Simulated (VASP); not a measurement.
The cell holds one Nb (bcc) (100) slab, with vacuum along c, ions free to move until forces fall under 0.03 eV/Å, no reconstruction beyond this cell, dipole correction on.

Given:

```yaml
crystal:
  lattice:
    - [3.30861, 0.00000, 0.00000]
    - [0.00000, 3.30861, 0.00000]
    - [0.00000, 0.00000, 24.96497]
  atoms:
    - { symbol: Nb, position: [0.50000, 0.00000, 0.34147] }
    - { symbol: Nb, position: [0.00000, 0.50000, 0.40000] }
    - { symbol: Nb, position: [0.50000, 0.00000, 0.46474] }
    - { symbol: Nb, position: [0.00000, 0.50000, 0.53526] }
    - { symbol: Nb, position: [0.50000, 0.00000, 0.60000] }
    - { symbol: Nb, position: [0.00000, 0.50000, 0.65853] }
```

Computed with PBE GGA, VASP's PBE PAW potentials (set 64) (plane waves; VASP). Numerical set-up: 400 eV cut-off, 8×8×1 Γ-centred mesh, first-order Methfessel-Paxton smearing of 0.10 eV, potentials Nb_sv.

Slab and bulk use different k-meshes, so the surface energy is good to a few per cent at best.

Q: Predict its surface energy, work function, band gap (on the k-mesh).

A: 
- surface energy: 2.33 J/m²
- work function: 3.54 eV
- band gap (on the k-mesh): none (metal, semimetal or under 0.01 eV)

Measured: work function 3.97 eV (computed value off by -0.43 eV), as given by Richard Tran et al., Surface Science (2019), arXiv:1902.07811.

The cell is a thin slab with vacuum, built from Nb (bcc): (100) face.
